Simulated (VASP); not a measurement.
# BaSb12Ru4 (Im-3) in VASP: notebook

Runs on BaSb12Ru4. Level: PBEsol. Tasks: single point, relaxation of cell and atoms.

All numbers are computed with VASP 6.6.1; they aren't measurements. Logs are shortened: lines on timing, memory, paths and dates and some standing lists are left out, and cuts for length are marked.

## (1) The cell of the first run

The structure is cubic, space group Im-3 (No. 204). The conventional cell has a = 9.308 Å, b = 9.308 Å, c = 9.308 Å, α = 90.00°, β = 90.00°, γ = 90.00°. Within 4.6 Å of Ba (site symmetry m-3) lie 12 Sb at 3.52 Å and 8 Ru at 4.03 Å. Sb (site symmetry m) has 2 Ru at 2.62 Å and 6 Sb at 2.92 to 3.49 Å and 1 Ba at 3.52 Å within 3.6 Å. Within 3.5 Å of Ru (site symmetry -3) lie 6 Sb at 2.62 Å.

## (2) Single point, PBEsol

INCAR

```
ALGO = Normal
EDIFF = 1E-6
ENCUT = 520
GGA = PS
ISIF = 2
ISMEAR = -1
LASPH = T
LCHARG = F
LREAL = Auto
LWAVE = F
NBANDS = 77
NELM = 100
PREC = Accurate
SIGMA = 0.05
```

KPOINTS

```
k-points
0
Gamma
  3 3 3
```

POSCAR

```
BaSb12Ru4
1.0
   -4.6539325688      4.6539325688      4.6539325688
    4.6539325688     -4.6539325688      4.6539325688
    4.6539325688      4.6539325688     -4.6539325688
Ba Sb Ru
1 12 4
Direct
    0.0000000000      0.0000000000      0.0000000000
    0.1599025047      0.6568028725      0.8167053772
    0.1599025047      0.3431971275      0.5030996322
    0.8167053772      0.1599025047      0.6568028725
    0.6568028725      0.4969003678      0.8400974953
    0.4969003678      0.8400974953      0.6568028725
    0.3431971275      0.1832946228      0.8400974953
    0.5030996322      0.1599025047      0.3431971275
    0.3431971275      0.5030996322      0.1599025047
    0.6568028725      0.8167053772      0.1599025047
    0.1832946228      0.8400974953      0.3431971275
    0.8400974953      0.6568028725      0.4969003678
    0.8400974953      0.3431971275      0.1832946228
    0.0000000000      0.0000000000      0.5000000000
    0.5000000000      0.0000000000      0.0000000000
    0.0000000000      0.5000000000      0.0000000000
    0.5000000000      0.5000000000      0.5000000000
```

Potentials or basis: VASP PAW PBE potentials, release 64 (Ba_sv, Sb, Ru_pv).

Launch:

```sh
> cat potpaw_PBE.64/Ba_sv/POTCAR potpaw_PBE.64/Sb/POTCAR potpaw_PBE.64/Ru_pv/POTCAR > POTCAR
> mpirun -np 1 vasp_std > vasp.out
```

OUTCAR:

```text
EDIFF = 1E-6
   ENCUT = 520
   GGA = PS
   ISIF = 2
   ISMEAR = -1
   LASPH = T
   LREAL = Auto
   NELM = 100
   PREC = Accurate

 ion  position               nearest neighbor table
   1  0.000  0.000  0.000-   8 3.52   9 3.52   3 3.52   2 3.52   4 3.52   7 3.52  10 3.52  11 3.52
                            13 3.52  12 3.52   5 3.52   6 3.52  17 4.03  14 4.03  14 4.03  15 4.03
   2  0.160  0.657  0.817-  15 2.62  16 2.62   3 2.92  12 2.98  10 3.49   4 3.49   6 3.49   9 3.49
                             1 3.52
   3  0.160  0.343  0.503-  14 2.62  17 2.62   2 2.92  13 2.98   7 3.49   4 3.49   5 3.49   6 3.49
                             1 3.52
   4  0.817  0.160  0.657-  14 2.62  16 2.62   8 2.92   6 2.98   3 3.49  10 3.49   5 3.49   2 3.49
                             1 3.52
   5  0.657  0.497  0.840-  16 2.62  17 2.62   7 2.92  10 2.98   4 3.49  13 3.49   3 3.49   8 3.49
                             1 3.52
   6  0.497  0.840  0.657-  15 2.62  17 2.62  11 2.92   4 2.98   9 3.49   3 3.49   2 3.49   7 3.49
                             1 3.52
   7  0.343  0.183  0.840-  14 2.62  15 2.62   5 2.92   9 2.98  11 3.49  13 3.49   6 3.49   3 3.49
                             1 3.52
   8  0.503  0.160  0.343-  15 2.62  17 2.62   4 2.92  11 2.98  12 3.49  13 3.49  10 3.49   5 3.49
                             1 3.52
   9  0.343  0.503  0.160-  16 2.62  17 2.62  10 2.92   7 2.98  11 3.49  12 3.49   2 3.49   6 3.49
                             1 3.52
  10  0.657  0.817  0.160-  14 2.62  15 2.62   9 2.92   5 2.98   4 3.49  12 3.49   2 3.49   8 3.49
                             1 3.52
  11  0.183  0.840  0.343-  14 2.62  16 2.62   6 2.92   8 2.98  12 3.49  13 3.49   7 3.49   9 3.49
                             1 3.52
  12  0.840  0.657  0.497-  14 2.62  17 2.62  13 2.92   2 2.98  11 3.49   8 3.49   9 3.49  10 3.49
                             1 3.52
  13  0.840  0.343  0.183-  15 2.62  16 2.62  12 2.92   3 2.98  11 3.49   5 3.49   7 3.49   8 3.49
                             1 3.52
  14  0.000  0.000  0.500-   3 2.62   4 2.62   7 2.62  10 2.62  11 2.62  12 2.62   1 4.03   1 4.03

  15  0.500  0.000  0.000-   2 2.62   6 2.62   7 2.62   8 2.62  10 2.62  13 2.62   1 4.03   1 4.03

  16  0.000  0.500  0.000-   2 2.62   4 2.62   5 2.62   9 2.62  11 2.62  13 2.62   1 4.03   1 4.03

  17  0.500  0.500  0.500-   3 2.62   5 2.62   6 2.62   8 2.62   9 2.62  12 2.62   1 4.03   1 4.03

  LATTYP: Found a body centered cubic cell.
 ALAT       =     9.3078651376

  Lattice vectors:

 A1 = (  -4.6539325688,   4.6539325688,   4.6539325688)
 A2 = (   4.6539325688,  -4.6539325688,   4.6539325688)
 A3 = (   4.6539325688,   4.6539325688,  -4.6539325688)

Analysis of symmetry for initial positions (statically):
=====================================================================
 Subroutine PRICEL returns:
 Original cell was already a primitive cell.

 Routine SETGRP: Setting up the symmetry group for a
 body centered cubic supercell.

 Subroutine GETGRP returns: Found 24 space group operations
 (whereof 24 operations were pure point group operations)
 out of a pool of 48 trial point group operations.

The static configuration has the point symmetry T_h .

Analysis of symmetry for dynamics (positions and initial velocities):
=====================================================================
 Subroutine PRICEL returns:
 Original cell was already a primitive cell.

 Routine SETGRP: Setting up the symmetry group for a
 body centered cubic supercell.

 Subroutine GETGRP returns: Found 24 space group operations
 (whereof 24 operations were pure point group operations)
 out of a pool of 48 trial point group operations.

The dynamic configuration has the point symmetry T_h .

 Subroutine INISYM returns: Found 24 space group operations
 (whereof 24 operations are pure point group operations),
 and found     1 'primitive' translations

----------------------------------------------------------------------------------------

                                     Primitive cell

  volume of cell :     403.1997

  direct lattice vectors                    reciprocal lattice vectors
    -4.653932569  4.653932569  4.653932569     0.000000000  0.107436022  0.107436022
     4.653932569 -4.653932569  4.653932569     0.107436022  0.000000000  0.107436022
     4.653932569  4.653932569 -4.653932569     0.107436022  0.107436022  0.000000000

  length of vectors
     8.060847664  8.060847664  8.060847664     0.151937479  0.151937479  0.151937479

  position of ions in fractional coordinates (direct lattice)
     0.000000000  0.000000000  0.000000000
     0.159902505  0.656802873  0.816705377
     0.159902505  0.343197127  0.503099632
     0.816705377  0.159902505  0.656802873
     0.656802873  0.496900368  0.840097495
     0.496900368  0.840097495  0.656802873
[... 9 lines left out ...]
     0.000000000  0.500000000  0.000000000
     0.500000000  0.500000000  0.500000000

  ion indices of the primitive-cell ions
   primitive index   ion index
                 1           1
                 2           2
                 3           3
                 4           4
                 5           5
                 6           6
[... 9 lines left out ...]
                16          16
                17          17

----------------------------------------------------------------------------------------

 KPOINTS: k-points

Automatic generation of k-mesh.
 Grid dimensions read from file:
 generate k-points for:    3    3    3

 Generating k-lattice:

  Cartesian coordinates                     Fractional coordinates (reciprocal lattice)
     0.000000000  0.035812007  0.035812007     0.333333333  0.000000000  0.000000000
     0.035812007  0.000000000  0.035812007     0.000000000  0.333333333  0.000000000
     0.035812007  0.035812007  0.000000000     0.000000000  0.000000000  0.333333333

  Length of vectors
     0.050645826  0.050645826  0.050645826

  Shift w.r.t. Gamma in fractional coordinates (k-lattice)
     0.000000000  0.000000000  0.000000000

 Subroutine IBZKPT returns following result:
 ===========================================

 Found      4 irreducible k-points:

 Following reciprocal coordinates:
            Coordinates               Weight
  0.000000  0.000000  0.000000      1.000000
  0.333333  0.000000  0.000000     12.000000
  0.333333  0.333333  0.000000      8.000000
 -0.333333  0.333333  0.333333      6.000000
   k-points           NKPTS =      4   k-points in BZ     NKDIM =      4   number of bands    NBANDS=     77
   number of dos      NEDOS =    301   number of ions     NIONS =     17
   total plane-waves  NPLWV = 216000
   dimension x,y,z NGX =    60 NGY =   60 NGZ =   60
   dimension x,y,z NGXF=   120 NGYF=  120 NGZF=  120
   ions per type =               1  12   4
   NGX,Y,Z   is equivalent  to a cutoff of  12.37, 12.37, 12.37 a.u.
   NGXF,Y,Z  is equivalent  to a cutoff of  24.75, 24.75, 24.75 a.u.
 SYSTEM =  unknown system
   PREC   = accura    normal or accurate (medium, high low for compatibility)
   ISTART =      0    job   : 0-new  1-cont  2-samecut
   ICHARG =      2    charge: 1-file 2-atom 10-const
   ISPIN  =      1    spin polarized calculation?
   LNONCOLLINEAR =      F non collinear calculations
   LSORBIT =      F    spin-orbit coupling
   LASPH  =      T    aspherical Exc in radial PAW
   ENCUT  =  520.0 eV  38.22 Ry    6.18 a.u.  14.99 14.99 14.99*2*pi/ulx,y,z
   NELM   =    100;   NELMIN=  2; NELMDL= -5     # of ELM steps
   EDIFF  = 0.1E-05   stopping-criterion for ELM
   LREAL  =      T    real-space projection
   EDIFFG = 0.1E-04   stopping-criterion for IOM
   NSW    =      0    number of steps for IOM
   IBRION =     -1    ionic relax: 0-MD 1-quasi-New 2-CG
   NFREE  =      0    steps in history (QN), initial steepest desc. (CG)
   ISIF   =      2    stress and relaxation
   ISYM   =      2    0-nonsym 1-usesym 2-fastsym
   POTIM  = 0.5000    time-step for ionic-motion
   TEBEG  =    0.0;   TEEND  =   0.0 temperature during run
   PSTRESS=    0.0 pullay stress
   NELECT =     126.0000    total number of electrons
   NUPDOWN=      -1.0000    fix difference up-down
   EMIN   =  10.00;   EMAX   =-10.00  energy-range for DOS
   EFERMI =   0.00;   METHOD = LEGACY
   ISMEAR =    -1;   SIGMA  =   0.05  broadening in eV -4-tet -1-fermi 0-gaus
   EFERMI_NEDOS =   21; number of points for ismear=-14 and -15
   IALGO  =     38    algorithm
   IMIX   =      4    mixing-type and parameters
     AMIX     =   0.40;   BMIX     =  1.00
     AMIX_MAG =   1.60;   BMIX_MAG =  1.00
  volume/ion in A,a.u.               =      23.72       160.05
  Fermi-wavevector in a.u.,A,eV,Ry     =   1.110943  2.099377 16.792220  1.234193
  Thomas-Fermi vector in A             =   2.247500
   LORBIT       =      0    0 simple, 1 ext, 2 COOP (PROOUT), +10 PAW based schemes
   GGA     = PS    functional components
   LHFCALC =     F    Hartree Fock is set to
   AEXX    =    0.0000 exact exchange contribution
   IVDW    =     0    specifies the selected vdW correction
   LEPSILON=     F    determine dielectric tensor
   LRPA    =     F    only Hartree local field effects (RPA)
 non-spin polarized calculation
  energy-cutoff  :      520.00
  volume of cell :      403.20
 maximum number of plane-waves:     10885
   NGX = 29   NGY = 29   NGZ = 29

 number of electron     126.0000009 magnetization

 Free energy of the ion-electron system (eV)
  ---------------------------------------------------
  ext. energy  EPLUGINS =         0.00000000
  ---------------------------------------------------
  free energy    TOTEN  =      -103.48969230 eV

  energy without entropy =     -103.37440801  energy(sigma->0) =     -103.43205015

 E-fermi :   8.0216     XC(G=0): -10.7987

 val. band max:        7.9607853251   @ k =   0.3333   0.3333   0.0000
 cond. band min:       8.0690460125   @ k =   0.3333   0.0000   0.0000
 fundamental gap:      0.1082606874
 Fermi energy:         8.0216092640

 k-point     1 :       0.0000    0.0000    0.0000
  band No.  band energies     occupation
      1     -33.6815      2.00000
      2     -33.6815      2.00000
      3     -33.6815      2.00000
      4     -33.6795      2.00000
      5     -33.6795      2.00000
      6     -33.6795      2.00000
[... 67 lines left out ...]
     74      10.6312      0.00000
     75      10.6312      0.00000

 k-point     2 :       0.3333    0.0000    0.0000
  band No.  band energies     occupation
      1     -33.6812      2.00000
      2     -33.6812      2.00000
      3     -33.6809      2.00000
      4     -33.6798      2.00000
      5     -33.6798      2.00000
      6     -33.6797      2.00000
[... 67 lines left out ...]
     74      11.1226      0.00000
     75      11.2248      0.00000

 k-point     3 :       0.3333    0.3333    0.0000
  band No.  band energies     occupation
      1     -33.6807      2.00000
      2     -33.6807      2.00000
      3     -33.6805      2.00000
      4     -33.6805      2.00000
      5     -33.6805      2.00000
      6     -33.6794      2.00000
[... 67 lines left out ...]
     74      11.1505      0.00000
     75      11.1507      0.00000

 k-point     4 :      -0.3333    0.3333    0.3333
  band No.  band energies     occupation
      1     -33.6813      2.00000
      2     -33.6809      2.00000
      3     -33.6809      2.00000
      4     -33.6808      2.00000
      5     -33.6804      2.00000
      6     -33.6790      2.00000
[... 67 lines left out ...]
     74      11.1543      0.00000
     75      11.2927      0.00000
 [bands above 75 left out]

------------------------ aborting loop because EDIFF is reached ----------------------------------------

  FORCE on cell =-STRESS in cart. coord.  units (eV):
  Direction    XX          YY          ZZ          XY          YZ          ZX
  --------------------------------------------------------------------------------------
  -------------------------------------------------------------------------------------
  Total        0.3936289      0.3936289      0.3936289      0.0000000      0.0000000      0.0000000
  in kB        1.5641460      1.5641460      1.5641460      0.0000000      0.0000000      0.0000000
  external PRESSURE =       1.5641460 kB  Pullay stress =       0.0000000 kB

 VOLUME and BASIS-vectors are now :
 -----------------------------------------------------------------------------
  energy-cutoff  :      520.00
  volume of cell :      403.20
      direct lattice vectors                 reciprocal lattice vectors
    -4.653932569  4.653932569  4.653932569     0.000000000  0.107436022  0.107436022
     4.653932569 -4.653932569  4.653932569     0.107436022  0.000000000  0.107436022
     4.653932569  4.653932569 -4.653932569     0.107436022  0.107436022  0.000000000

 POSITION                                       TOTAL-FORCE (eV/Angst)
 -----------------------------------------------------------------------------------
      0.00000      0.00000      0.00000        -0.000000     -0.000000      0.000000
      6.11343      1.48835      0.00000         0.010651      0.046253      0.000000
      3.19443      1.48835      0.00000        -0.010651      0.046253     -0.000000
      0.00000      6.11343      1.48835        -0.000000      0.010651      0.046253
      3.16558      4.65393      1.45950        -0.046253     -0.000000      0.010651
      4.65393      1.45950      3.16558        -0.000000      0.010651     -0.046253
[... 9 lines left out ...]
      2.32697     -2.32697      2.32697        -0.000000     -0.000000      0.000000
      2.32697      2.32697      2.32697        -0.000000     -0.000000      0.000000
 -----------------------------------------------------------------------------------
    total drift:                               -0.000000      0.000000      0.000000

  FREE ENERGIE OF THE ION-ELECTRON SYSTEM (eV)
  ---------------------------------------------------
  free  energy   TOTEN  =      -103.4896922952 eV

  energy  without entropy=     -103.3744080135  energy(sigma->0) =     -103.43205015
```

Wall time 2.8 min (1 thread of AMD EPYC 9R45 (Zen 5), shared host); peak memory 0.48 GiB.

Results:

```
Free energy            : -103.4897 eV
Pressure               : 0.2 GPa
Largest force          : 0.047 eV/Å
Band gap on the k mesh : zero (bands 63 and 64 overlap by 0.25 eV)
```

Forces in eV/Å, atoms in the order of the input:
```
Ba   0.000  0.000  0.000
Sb   0.011  0.046  0.000
Sb  -0.011  0.046  0.000
Sb   0.000  0.011  0.046
Sb  -0.046  0.000  0.011
Sb   0.000  0.011 -0.046
Sb  -0.046  0.000 -0.011
Sb   0.000 -0.011  0.046
Sb   0.046  0.000 -0.011
Sb   0.046  0.000  0.011
Sb   0.000 -0.011 -0.046
Sb   0.011 -0.046  0.000
Sb  -0.011 -0.046  0.000
Ru   0.000  0.000  0.000
Ru   0.000  0.000  0.000
Ru   0.000  0.000  0.000
Ru   0.000  0.000  0.000
```

Caveat: the PAW data sets were made with another functional, which shifts forces and pressure a little; spin-orbit coupling is left out, which moves the levels of the heavy elements.

[end of part 1 of 2]

The gap in the log of VASP goes by the Fermi energy; the results here count the filled bands.